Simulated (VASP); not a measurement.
# BaGa2H2 (P-3m1) in VASP: a series of runs, part 2 of 2

VASP 6.6.1. The steps go on from the part before.

### 3 Single point, PBEsol (strain -0.0300 x Voigt [0, 0, 1, 0, 0, 0])

INCAR reads:

```
SYSTEM = BaGa2H2
ALGO = Normal
EDIFF = 1E-6
ENCUT = 520
GGA = PS
ISIF = 2
ISMEAR = 0
LASPH = .True.
LCHARG = .False.
LREAL = .False.
LWAVE = .False.
NBANDS = 27
NELM = 80
PREC = Accurate
SIGMA = 0.15
```

KPOINTS reads:

```
k-points
0
Gamma
  12 12 10
  0 0 0
```

POSCAR reads:

```
BaGa2H2
1.0
    4.5285988553      0.0000000000      0.0000000000
   -2.2642994276      3.9218816522      0.0000000000
    0.0000000000      0.0000000000      4.7521270000
Ba Ga H
1 2 2
Direct
    0.0000000000      0.0000000000      0.0000000000
    0.3333333333      0.6666666667      0.4680000000
    0.6666666667      0.3333333333      0.5320000000
    0.3333333333      0.6666666667      0.1232000000
    0.6666666667      0.3333333333      0.8768000000
```

Potentials or basis: VASP PAW PBE potentials, release 64 (Ba_sv, Ga_d, H).

Run with:

```
cat potpaw_PBE.64/Ba_sv/POTCAR potpaw_PBE.64/Ga_d/POTCAR potpaw_PBE.64/H/POTCAR > POTCAR
mpirun -np 1 vasp_std > vasp.out
```

OUTCAR:

```text
SYSTEM = BaGa2H2
   EDIFF = 1E-6
   ENCUT = 520
   GGA = PS
   ISIF = 2
   ISMEAR = 0
   LASPH = .True.
   LREAL = .False.
   NELM = 80
   PREC = Accurate

 ion  position               nearest neighbor table
   1  0.000  0.000  0.000-   4 2.68   5 2.68   4 2.68   5 2.68   5 2.68   4 2.68   2 3.43   3 3.43
                             2 3.43   3 3.43   2 3.43   3 3.43   3 3.64   2 3.64   2 3.64   3 3.64
   2  0.333  0.667  0.468-   4 1.64   3 2.63   3 2.63   3 2.63   1 3.43   1 3.43   1 3.43   1 3.64
                             1 3.64   1 3.64
   3  0.667  0.333  0.532-   5 1.64   2 2.63   2 2.63   2 2.63   1 3.43   1 3.43   1 3.43   1 3.64
                             1 3.64   1 3.64
   4  0.333  0.667  0.123-   2 1.64   1 2.68   1 2.68   1 2.68
[... 928 lines left out ...]
  Total       -0.5334198     -0.5334198      1.3997912     -0.0000000      0.0000000      0.0000000
  in kB      -10.1258931    -10.1258931     26.5721963     -0.0000000      0.0000000      0.0000000
  external PRESSURE =       2.1068033 kB  Pullay stress =       0.0000000 kB

 VOLUME and BASIS-vectors are now :
 -----------------------------------------------------------------------------
  energy-cutoff  :      520.00
  volume of cell :       84.40
      direct lattice vectors                 reciprocal lattice vectors
     4.528598855  0.000000000  0.000000000     0.220818852  0.127489824  0.000000000
    -2.264299428  3.921881652  0.000000000     0.000000000  0.254979647  0.000000000
     0.000000000  0.000000000  4.752127000     0.000000000  0.000000000  0.210432087

 POSITION                                       TOTAL-FORCE (eV/Angst)
 -----------------------------------------------------------------------------------
      0.00000      0.00000      0.00000        -0.000000      0.000000      0.000000
     -0.00000      2.61459      2.22400         0.000000      0.000000      0.347193
      2.26430      1.30729      2.52813         0.000000     -0.000000     -0.347193
     -0.00000      2.61459      0.58546        -0.000000     -0.000000     -0.372550
      2.26430      1.30729      4.16666        -0.000000      0.000000      0.372550
 -----------------------------------------------------------------------------------
    total drift:                               -0.000000      0.000000      0.000000

  FREE ENERGIE OF THE ION-ELECTRON SYSTEM (eV)
  ---------------------------------------------------
  free  energy   TOTEN  =       -17.7810615115 eV

  energy  without entropy=      -17.7784627361  energy(sigma->0) =      -17.77976212
```

stdout:

```text
POSCAR found type information on POSCAR BaGaH
 POSCAR found :  3 types and       5 ions
 scaLAPACK will be used
 -----------------------------------------------------------------------------
|                                                                             |
|                                                                             |
|     You enforced a specific xc type in the INCAR file but a different       |
|     I HOPE YOU KNOW WHAT YOU ARE DOING!                                     |
|                                                                             |
 -----------------------------------------------------------------------------

 LDA part: xc-table for (Slater+PW92), standard interpolation
 POSCAR, INCAR and KPOINTS ok, starting setup
 FFT: planning ... GRIDC
 FFT: planning ... GRID_SOFT
 FFT: planning ... GRID
 WAVECAR not read
 entering main loop
```

It took 2.8 min on 1 thread of Intel Xeon 6975P-C (Granite Rapids), shared host; peak memory 0.48 GiB.

What came out:

```
Free energy            : -17.7811 eV
Pressure               : 0.2 GPa
Largest force          : 0.373 eV/Å
Band gap on the k mesh : zero (bands 19 and 20 overlap by 0.61 eV)
```

Forces on the atoms (eV/Å):
```
Ba   0.000  0.000  0.000
Ga   0.000  0.000  0.347
Ga   0.000  0.000 -0.347
H    0.000  0.000 -0.373
H    0.000  0.000  0.373
```

Caveat: the cell differs from its parent crystal (strain -0.0300 x Voigt [0, 0, 1, 0, 0, 0]); the PAW data sets were made with another functional, which shifts forces and pressure a little; spin-orbit coupling is left out, which moves the levels of the heavy elements.

### 4 Single point, PBEsol (strain -0.0150 x Voigt [0, 0, 1, 0, 0, 0])

INCAR reads:

```
ALGO = Normal ; EDIFF = 1E-7
ENCUT = 520 ; GGA = PS
ISIF = 2 ; ISMEAR = 0
LASPH = True ; LCHARG = False
LREAL = False ; LWAVE = False
NBANDS = 27 ; NELM = 80
PREC = Accurate ; SIGMA = 0.15
```

KPOINTS reads:

```
k-points
0
Gamma
  12 12 10
```

POSCAR, as its differences from that of step 3:

```diff
@@ -4,3 +4,3 @@
    -2.2642994276      3.9218816522      0.0000000000
-    0.0000000000      0.0000000000      4.7521270000
+    0.0000000000      0.0000000000      4.8256135000
 Ba Ga H
```

Run with:

```
cat potpaw_PBE.64/Ba_sv/POTCAR potpaw_PBE.64/Ga_d/POTCAR potpaw_PBE.64/H/POTCAR > POTCAR
mpirun -np 1 vasp_std > vasp.out
```

Wall time 2.4 min (1 thread of Intel Xeon 6975P-C (Granite Rapids), shared host); peak memory 0.48 GiB.

It converged, with:

| Property | Result |
| --- | --- |
| Free energy | -17.7944 eV |
| Pressure | -0.6 GPa |
| Largest force | 0.201 eV/Å |
| Band gap on the k mesh | zero (bands 19 and 20 overlap by 0.65 eV) |

Forces on the atoms (eV/Å):
```
Ba   0.000  0.000  0.000
Ga   0.000  0.000  0.201
Ga   0.000  0.000 -0.201
H    0.000  0.000 -0.171
H    0.000  0.000  0.171
```

Stress tensor (GPa, compression positive):
```
-1.22  0.00  0.00
 0.00 -1.22  0.00
 0.00  0.00  0.55
```

Levels at points of the mesh, in eV from the Fermi level:
| k point | band 15 | band 16 | band 17 | band 18 | band 19 | band 20 | band 21 | band 22 | band 23 | band 24 |
| --- | --- | --- | --- | --- | --- | --- | --- | --- | --- | --- |
| (0.00, 0.00, 0.00) | -9.34 | -4.62 | -3.21 | -0.60 | -0.60 | 0.43 | 3.56 | 3.78 | 3.78 | 3.92 |
| (0.50, 0.00, 0.00) | -7.12 | -6.92 | -3.04 | -1.82 | -0.80 | -0.22 | 1.95 | 3.00 | 3.01 | 4.58 |
| (0.00, 0.00, 0.50) | -8.07 | -6.58 | -2.22 | 0.08 | 0.43 | 0.43 | 1.30 | 1.30 | 1.99 | 1.99 |
| (0.50, 0.00, 0.50) | -7.69 | -5.86 | -4.02 | -3.16 | -1.60 | 1.89 | 4.21 | 4.60 | 4.93 | 5.45 |

Caveat: the cell differs from its parent crystal (strain -0.0150 x Voigt [0, 0, 1, 0, 0, 0]); the PAW data sets were made with another functional, which shifts forces and pressure a little; spin-orbit coupling is left out, which moves the levels of the heavy elements.

### 5 The runs side by side

```tsv
cell	gap on the mesh (eV)	pressure (GPa)	largest force (eV/Å)
a = 4.529, b = 4.529, c = 4.679 Å, angles 90.0, 90.0, 120.0°, 5 atoms	none	1.2	0.60
a = 4.529, b = 4.529, c = 4.752 Å, angles 90.0, 90.0, 120.0°, 5 atoms	none	0.2	0.37
a = 4.529, b = 4.529, c = 4.826 Å, angles 90.0, 90.0, 120.0°, 5 atoms	none	-0.6	0.20
```

Alike in all rows: task single point; level PBEsol; potentials or basis VASP PAW PBE potentials, release 64 (Ba_sv, Ga_d, H); no spin polarisation; k mesh 12 × 12 × 10; cutoff (eV) 520; smearing gaussian 0.15 eV.

Caveats: the PAW data sets were made with another functional, which shifts forces and pressure a little; spin-orbit coupling is left out, which moves the levels of the heavy elements.

Absolute energies hang on the potentials; compare differences alone.
